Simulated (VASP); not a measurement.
# LaGe2Ru2: the relaxed cell at several levels of theory

Which functional gives which lattice for LaGe2Ru2? The starting structure is a computed structure from the Materials Project. The first relaxation on each setting starts from this cell expanded by 3 % in volume.

Program: VASP 6.6.1. Level of theory: Kohn-Sham DFT with plane waves and PAW; PBEsol, LDA, PBE, PBEsol + D3(BJ) and r2SCAN. Results are calculated unless marked as measured.

### 1. The starting structure

Symmetry: I4/mmm, No. 139, tetragonal system. Conventional cell: a = 4.309 Å, b = 4.309 Å, c = 10.141 Å, α = 90.00°, β = 90.00°, γ = 90.00°. Nearest to La lie 8 Ru at 3.33 Å and 10 Ge at 3.35 to 3.68 Å. Nearest to Ru lie 4 Ge at 2.44 Å and 4 Ru at 3.05 Å and 4 La at 3.33 Å. Ge has 4 Ru at 2.44 Å and 1 Ge at 2.79 Å and 5 La at 3.35 to 3.68 Å nearest. Farther neighbours are not listed.

### 2. Relaxation with PBEsol

PBEsol restores the gradient expansion of exchange and is tuned for the cells of solids. This run starts from the cell of an earlier relaxation, which isn't shown; the restart sets up the plane waves anew.

INCAR

```
SYSTEM = LaGe2Ru2
PREC = Accurate
ENCUT = 450
EDIFF = 1E-06
NELM = 100
ISMEAR = 1
SIGMA = 0.15
LREAL = .FALSE.
ALGO = Normal
GGA = PS
NBANDS = 41
LASPH = .TRUE.
LORBIT = 11
LWAVE = .FALSE.
LCHARG = .FALSE.
KPAR = 8
IBRION = 2
NSW = 50
ISIF = 3
EDIFFG = -0.006
```

POSCAR

```
LaGe2Ru2
1.0
   -2.1350814496      2.1350814496      5.0206967130
    2.1350814496     -2.1350814496      5.0206967130
    2.1350814496      2.1350814496     -5.0206967130
La Ru Ge
1 2 2
Direct
    0.0000000000      0.0000000000      0.0000000000
    0.7500000000      0.2500000000      0.5000000000
    0.2500000000      0.7500000000      0.5000000000
    0.3655368280      0.3655368280      0.0000000000
    0.6344631720      0.6344631720      0.0000000000
```

KPOINTS

```
Automatic mesh
0
Gamma
10 10 10
0 0 0
```

PAW data sets: La, Ru_pv and Ge_d (PBE family, release 64).

Launch:

```console
$ mpirun -np 8 vasp_std
```

Output:

```text
[banner, memory and clock lines left out]
running    8 mpi-ranks, on    1 nodes
 distrk:  each k-point on    1 cores,    8 groups
 distr:  one band on    1 cores,    1 groups

 POSCAR found type information on POSCAR LaRuGe
 POSCAR found :  3 types and       5 ions
|                                                                             |
|           W    W    AA    RRRRR   N    N  II  N    N   GGGG   !!!           |
|           W    W   A  A   R    R  NN   N  II  NN   N  G    G  !!!           |
|           W    W  A    A  R    R  N N  N  II  N N  N  G       !!!           |
|           W WW W  AAAAAA  RRRRR   N  N N  II  N  N N  G  GGG   !            |
|           WW  WW  A    A  R   R   N   NN  II  N   NN  G    G                |
|           W    W  A    A  R    R  N    N  II  N    N   GGGG   !!!           |
|                                                                             |
|     For optimal performance we recommend to set                             |
|       NCORE = 2 up to number-of-cores-per-socket                            |
|     NCORE specifies how many cores store one orbital (NPAR=cpu/NCORE).      |
|     This setting can greatly improve the performance of VASP for DFT.       |
|     The default, NCORE=1 might be grossly inefficient on modern             |
|     multi-core architectures or massively parallel machines. Do your        |
|     Unfortunately you need to use the default for GW and RPA                |
|     calculations (for HF NCORE is supported but not extensively tested      |
|     yet).                                                                   |
|                                                                             |

|                                                                             |
|               ----> ADVICE to this user running VASP <----                  |
|                                                                             |
|     You enforced a specific xc type in the INCAR file but a different       |
|     [... a line on the potential file left out ...]
|     I HOPE YOU KNOW WHAT YOU ARE DOING!                                     |
|                                                                             |

 LDA part: xc-table for (Slater+PW92), standard interpolation
 POSCAR, INCAR and KPOINTS ok, starting setup
 FFT: planning ... GRIDC
 FFT: planning ... GRID_SOFT
 FFT: planning ... GRID
 WAVECAR not read
 entering main loop
       N       E                     dE             d eps       ncg     rms          rms(c)
DAV:   1     0.764640837124E+03    0.76464E+03   -0.28584E+04 10576   0.334E+03
DAV:   2     0.100807592001E+03   -0.66383E+03   -0.62655E+03  8404   0.774E+02
DAV:   3    -0.225474620463E+02   -0.12336E+03   -0.11741E+03  8923   0.231E+02
DAV:   4    -0.393052019132E+02   -0.16758E+02   -0.15909E+02 13190   0.752E+01
DAV:   5    -0.405219562536E+02   -0.12168E+01   -0.11963E+01 13721   0.194E+01    0.183E+01
DAV:   6    -0.398446265339E+02    0.67733E+00   -0.18364E+01 11810   0.201E+01    0.568E+00
DAV:   7    -0.390373141194E+02    0.80731E+00   -0.55781E+00 12011   0.139E+01    0.483E+00
DAV:   8    -0.389727003709E+02    0.64614E-01   -0.78792E-01 14024   0.503E+00    0.965E-01
DAV:   9    -0.389596378366E+02    0.13063E-01   -0.12286E-01 12599   0.240E+00    0.381E-01
DAV:  10    -0.389586480282E+02    0.98981E-03   -0.10347E-02 13384   0.624E-01    0.138E-01
DAV:  11    -0.389587368738E+02   -0.88846E-04   -0.14598E-03 14037   0.221E-01    0.517E-02
DAV:  12    -0.389587798029E+02   -0.42929E-04   -0.20768E-04 13552   0.771E-02    0.233E-02
DAV:  13    -0.389587992458E+02   -0.19443E-04   -0.75095E-05 14339   0.415E-02    0.143E-02
DAV:  14    -0.389588075559E+02   -0.83101E-05   -0.32991E-05 11464   0.189E-02    0.692E-03
DAV:  15    -0.389588094093E+02   -0.18535E-05   -0.14266E-05 13082   0.137E-02    0.374E-03
DAV:  16    -0.389588097103E+02   -0.30100E-06   -0.39570E-06 11000   0.738E-03
   1 F= -.38958810E+02 E0= -.38959904E+02  d E =-.389588E+02
 curvature:   0.00 expect dE= 0.000E+00 dE for cont linesearch  0.000E+00
 trial: gam= 0.00000 g(F)=  0.358E-05 g(S)=  0.526E-04 ort = 0.000E+00 (trialstep = 0.100E+01)
 search vector abs. value=  0.562E-04
 bond charge predicted
       N       E                     dE             d eps       ncg     rms          rms(c)
DAV:   1    -0.389604427319E+02   -0.16333E-02   -0.28960E-02 11216   0.161E+00    0.330E-01
DAV:   2    -0.389596909846E+02    0.75175E-03   -0.16002E-02 12256   0.780E-01    0.197E-01
DAV:   3    -0.389588554442E+02    0.83554E-03   -0.35284E-03 12095   0.385E-01    0.561E-02
DAV:   4    -0.389587972471E+02    0.58197E-04   -0.52136E-04 12448   0.169E-01    0.225E-02
DAV:   5    -0.389587906319E+02    0.66152E-05   -0.61905E-05 12767   0.679E-02    0.158E-02
DAV:   6    -0.389587915141E+02   -0.88219E-06   -0.88262E-06  9928   0.221E-02
   2 F= -.38958792E+02 E0= -.38959883E+02  d E =0.181962E-04
 trial-energy change:    0.000018  1 .order    0.000026   -0.000056    0.000109
 step:   0.4120(harm=  0.3407)  dis= 0.00012  next Energy=   -38.958822 (dE=-0.121E-04)
 bond charge predicted
       N       E                     dE             d eps       ncg     rms          rms(c)
DAV:   1    -0.389593932333E+02   -0.60260E-03   -0.10035E-02 11102   0.947E-01    0.193E-01
DAV:   2    -0.389591376603E+02    0.25557E-03   -0.54926E-03 12232   0.460E-01    0.115E-01
DAV:   3    -0.389588495118E+02    0.28815E-03   -0.12172E-03 12077   0.226E-01    0.332E-02
DAV:   4    -0.389588267504E+02    0.22761E-04   -0.17203E-04 12559   0.993E-02    0.127E-02
DAV:   5    -0.389588233596E+02    0.33908E-05   -0.19343E-05 12187   0.386E-02    0.903E-03
DAV:   6    -0.389588211435E+02    0.22161E-05   -0.27257E-06  8447   0.130E-02    0.157E-03
DAV:   7    -0.389588211254E+02    0.18043E-07   -0.28370E-07  6560   0.747E-03
   3 F= -.38958821E+02 E0= -.38959914E+02  d E =-.114151E-04
 curvature:  -0.17 expect dE=-0.150E-06 dE for cont linesearch -0.260E-07
 trial: gam= 0.00000 g(F)=  0.347E-08 g(S)=  0.890E-06 ort =-0.295E-05 (trialstep = 0.882E+00)
 search vector abs. value=  0.894E-06
 reached required accuracy - stopping structural energy minimisation
```

The job ended after 2.8 min (8 MPI ranks of Intel Xeon Platinum 8259CL at 2.50GHz (Skylake/Cascade Lake), shared host; peak memory 4.3 GiB; 22 min of CPU time).

Lines that name or quote the potential files are left out of all logs, and their timing lines are given in words.

From OUTCAR (step 2):

```text
ion  position               nearest neighbor table
   1  0.000  0.000  0.000-   2 3.30   3 3.30   2 3.30   3 3.30   2 3.30   3 3.30   2 3.30   3 3.30

  LATTYP: Found a body centered tetragonal cell.
 ALAT       =     4.2701628992
 C/A-ratio  =     2.3515246755

 Subroutine GETGRP returns: Found 16 space group operations
 (whereof 16 operations were pure point group operations)

The static configuration has the point symmetry D_4h.

 Found    102 irreducible k-points:

   k-points           NKPTS =    102   k-points in BZ     NKDIM =    102   number of bands    NBANDS=     41

   dimension x,y,z NGX =    42 NGY =   42 NGZ =   42
   dimension x,y,z NGXF=    84 NGYF=   84 NGZF=   84

   ENCUT  =  450.0 eV  33.07 Ry    5.75 a.u.  10.13 10.13 10.13*2*pi/ulx,y,z

   NELECT =      67.0000    total number of electrons

 k-points in reciprocal lattice and weights: Automatic mesh
   0.00000000  0.00000000  0.00000000       0.001
   0.10000000  0.00000000  0.00000000       0.008
   0.20000000  0.00000000  0.00000000       0.008
   0.30000000 -0.00000000  0.00000000       0.008
   0.40000000 -0.00000000  0.00000000       0.008
   0.50000000  0.00000000 -0.00000000       0.004
   0.10000000  0.10000000  0.00000000       0.008
   0.20000000  0.10000000  0.00000000       0.016
   0.30000000  0.10000000  0.00000000       0.016
[...]
-0.40000000 -0.40000000  0.40000000       0.002
   0.50000000  0.50000000  0.50000000       0.001

 average (electrostatic) potential at core
       1 -94.1219       2 -69.4701       3 -69.4701       4 -68.8807       5 -68.8807

 E-fermi :   9.4102

 k-point     1 :       0.0000    0.0000    0.0000
  band No.  band energies     occupation
    ...
     31       8.8631      2.00000
     32       8.8631      2.00000
     33       9.0181      2.00137
     34       9.1181      2.01887
     35       9.3287      1.78627
     36      10.5564     -0.00000
     37      11.3255     -0.00000
     38      11.3255     -0.00000
     39      12.0023     -0.00000
     40      12.1286     -0.00000
    ...

 k-point     2 :       0.1000    0.0000    0.0000
  band No.  band energies     occupation
    ...
     31       8.7815      2.00000
     32       8.8701      2.00000
     33       9.0269      2.00180
     34       9.1981      2.06250
     35       9.2978      1.95194
     36      10.6410     -0.00000
     37      11.2413     -0.00000
     38      11.3385     -0.00000
     39      12.0176     -0.00000
     40      12.1273     -0.00000
    ...

 k-point     3 :       0.2000    0.0000    0.0000
  band No.  band energies     occupation
    ...
     30       8.4160      2.00000
     31       8.5615      2.00000
     32       8.7313      2.00000
     33       8.8612      2.00000
     34       9.0501      2.00356
     35       9.6956     -0.02162
     36      10.7213     -0.00000
     37      11.2098     -0.00000
     38      11.4109     -0.00000
     39      12.0648     -0.00000
    ...

  Total        0.0058691      0.0058691     -0.0048366      0.0000000      0.0000000      0.0000000
  in kB        0.1027657      0.1027657     -0.0846872      0.0000000      0.0000000      0.0000000
  external PRESSURE =       0.0402814 kB  Pullay stress =       0.0000000 kB

  energy-cutoff  :      450.00
  volume of cell :       91.50
      direct lattice vectors                 reciprocal lattice vectors
    -2.134710635  2.134710635  5.019889054     0.000000000  0.234223783  0.099603795
     2.134710635 -2.134710635  5.019889054     0.234223783  0.000000000  0.099603795
     2.134710635  2.134710635 -5.019889054     0.234223783  0.234223783  0.000000000

 POSITION                                       TOTAL-FORCE (eV/Angst)
 -----------------------------------------------------------------------------------
      0.00000      0.00000      0.00000        -0.000000     -0.000000      0.000000
      0.00000      2.13471      2.50994        -0.000000     -0.000000      0.000000
      2.13471      0.00000      2.50994        -0.000000     -0.000000     -0.000000
      0.00000      0.00000      3.66979        -0.000000     -0.000000     -0.000190
      0.00000      0.00000      6.36999         0.000000      0.000000      0.000190
 -----------------------------------------------------------------------------------
    total drift:                               -0.000000     -0.000000      0.000000

  FREE ENERGIE OF THE ION-ELECTRON SYSTEM (eV)
  ---------------------------------------------------
  free  energy   TOTEN  =       -38.9588211254 eV

  energy  without entropy=      -38.9620998852  energy(sigma->0) =      -38.95991405

 reached required accuracy - stopping structural energy minimisation

 total charge
# of ion       s       p       d       f       tot
--------------------------------------------------
    1        2.042   5.630   0.715   0.147   8.533
    2        0.330   6.243   6.181   0.000  12.754
    3        0.330   6.243   6.181   0.000  12.754
    4        1.122   1.330  10.108   0.000  12.560
    5        1.122   1.330  10.108   0.000  12.560
--------------------------------------------------
tot          4.946  20.775  33.293   0.147  59.160

[... 3 further parts left out ...]
```

This run has no spin polarisation. Its electron count is odd, so without a moment it is a metal by construction. The PAW data sets were made with PBE, which is usual practice but a small mismatch for other functionals. The run keeps the 16 symmetry operations of its start, so it cannot find a distortion of lower symmetry.

With PBEsol the relaxed cell holds 18.300 Å³ an atom, -2.81 % against the starting cell, with a = 4.269 Å and c = 10.040 Å.

### 3. Relaxation with LDA

LDA, the lowest rung, knows the local density alone. This run starts from the cell of an earlier relaxation, which isn't shown; the restart sets up the plane waves anew.

Changes to INCAR since step 2:

```diff
@@ -9,3 +9,3 @@
 ALGO = Normal
-GGA = PS
+GGA = CA
 NBANDS = 41
```

POSCAR

```
LaGe2Ru2
1.0
   -2.1226175889      2.1226175889      4.9795703159
    2.1226175889     -2.1226175889      4.9795703159
    2.1226175889      2.1226175889     -4.9795703159
La Ru Ge
1 2 2
Direct
    0.0000000000      0.0000000000      0.0000000000
    0.7500000000      0.2500000000      0.5000000000
    0.2500000000      0.7500000000      0.5000000000
    0.3656965810      0.3656965810      0.0000000000
    0.6343034190      0.6343034190      0.0000000000
```

KPOINTS is that of step 2.

Potentials, in the order of the species: La, Ru_pv and Ge_d (LDA family, release 64).

Launch:

```console
$ mpirun -np 8 vasp_std
```

Output:

```text
[banner, memory and clock lines left out]
running    8 mpi-ranks, on    1 nodes
[...]
[... a notice as in an earlier step ...]

 LDA part: xc-table for (Slater(with rela. corr.)+CA(PZ))
 , standard interpolation
 POSCAR, INCAR and KPOINTS ok, starting setup
[...]
entering main loop
       N       E                     dE             d eps       ncg     rms          rms(c)
DAV:   1     0.752878738111E+03    0.75288E+03   -0.28674E+04 10621   0.332E+03
DAV:   2     0.964207356972E+02   -0.65646E+03   -0.62058E+03  8388   0.767E+02
DAV:   3    -0.247633078544E+02   -0.12118E+03   -0.11497E+03  8908   0.228E+02
DAV:   4    -0.409934763471E+02   -0.16230E+02   -0.15353E+02 13168   0.736E+01
[...]
DAV:  12    -0.407761531931E+02   -0.50994E-05   -0.78018E-05 12552   0.503E-02    0.181E-02
DAV:  13    -0.407761542563E+02   -0.10632E-05   -0.11626E-05 11524   0.229E-02    0.617E-03
DAV:  14    -0.407761541730E+02    0.83308E-07   -0.86831E-07  7536   0.849E-03
   1 F= -.40776154E+02 E0= -.40777292E+02  d E =-.407762E+02
[... from here on, the cycles between the ionic steps are left out ...]
   2 F= -.40776066E+02 E0= -.40777200E+02  d E =0.878021E-04
   3 F= -.40776176E+02 E0= -.40777313E+02  d E =-.223227E-04
   4 F= -.40776176E+02 E0= -.40777313E+02  d E =-.223108E-04
   5 F= -.40776177E+02 E0= -.40777313E+02  d E =-.224701E-04
   6 F= -.40776176E+02 E0= -.40777317E+02  d E =0.252012E-06
   7 F= -.40776178E+02 E0= -.40777317E+02  d E =-.177986E-05
   8 F= -.40776179E+02 E0= -.40777318E+02  d E =-.189424E-05
[...]
reached required accuracy - stopping structural energy minimisation
```

Run time: 3.9 min. Hardware: 8 MPI ranks; peak memory 3.7 GiB.

From OUTCAR (step 3):

```text
  Total       -0.0136440     -0.0136440     -0.0027663      0.0000000      0.0000000      0.0000000
  in kB       -0.2437208     -0.2437208     -0.0494144      0.0000000      0.0000000      0.0000000
  external PRESSURE =      -0.1789520 kB  Pullay stress =       0.0000000 kB

 POSITION                                       TOTAL-FORCE (eV/Angst)
 -----------------------------------------------------------------------------------
      0.00000      0.00000     -0.00000        -0.000000     -0.000000      0.000000
      0.00000      2.12218      2.48946        -0.000000     -0.000000     -0.000000
      2.12218      0.00000      2.48946        -0.000000     -0.000000      0.000000
      2.12218      2.12218     -1.33713         0.000000      0.000000      0.004130
      0.00000      0.00000      6.31605        -0.000000     -0.000000     -0.004130
 -----------------------------------------------------------------------------------
    total drift:                               -0.000000     -0.000000     -0.000000

  FREE ENERGIE OF THE ION-ELECTRON SYSTEM (eV)
  ---------------------------------------------------
  free  energy   TOTEN  =       -40.7761785373 eV

  energy  without entropy=      -40.7795955986  energy(sigma->0) =      -40.77731756

[... 2 parts as in an earlier step ...]

[... 2 further parts left out ...]
[key lines of the parts left out:]
E-fermi :   9.6004
```

With LDA the relaxed cell holds 17.939 Å³ an atom, -4.73 % against the starting cell, with a = 4.244 Å and c = 9.958 Å. That is -1.98 % from PBEsol.

[end of part 1 of 2]

[Lines on the potential files, build, host, timing and source positions are cut from VASP's logs without a mark.]

[Logs are printed without paths, hosts, clocks, repeated set-up lines and the standing remarks that a program may print on its own settings, such as how far it seeks lower states.]

[Hosts, paths, dates, database ids (printed as entryN), source tags and the programs' standing remarks are cut or masked in the printed files.]
